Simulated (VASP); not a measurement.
# SnSeS: equation of state with r2SCAN

Crystal: SnSeS.

```
Sn Se S
1.0
     3.75876    0.00000    0.00000
    -1.87938    3.25518    0.00000
     0.00000    0.00000    6.36469
Sn Se S
1 1 1
Direct
  0.33333 0.66667 0.00766
  0.00000 0.00000 0.75773
  0.66667 0.33333 0.23461
```

The cell comes from a database or a generator and needn't be the stable form of this composition.

```
Program                : VASP 6.6.1
Task                   : equation of state
Functional             : r2SCAN
Potentials or basis    : VASP PAW PBE potentials, release 64 (Sn_d, Se, S)
Cutoff                 : 520 eV
k mesh                 : 8 × 8 × 4
Occupations            : gaussian, width 0.02 eV
Spin                   : no spin polarisation
Ladder                 : gaps
Further INCAR settings : ALGO = Normal; EDIFF = 1e-06
```

* Equilibrium volume: 25.98 Å³/atom
* Bulk modulus at fixed shape and positions: 71 GPa
* Pressure derivative of the bulk modulus: 4.8 (rough: it moves with the points fitted)

Energy against volume, from the lowest point:
```tsv
volume (Å³/atom)	energy (meV/atom)
24.920	10.22
25.439	2.53
25.958	0.00
26.477	2.06
26.997	8.20
```

All runs of the series together: 6.8 min on 1 thread of Intel(R) Xeon(R) 6975P-C (Granite Rapids), with other jobs on the host.

Caveat: the cell was scaled at fixed shape and fractional positions, which overstates the stiffness of a crystal with free parameters, most of all of layers and chains; the PAW data sets were made with another functional, which shifts forces and pressure a little.
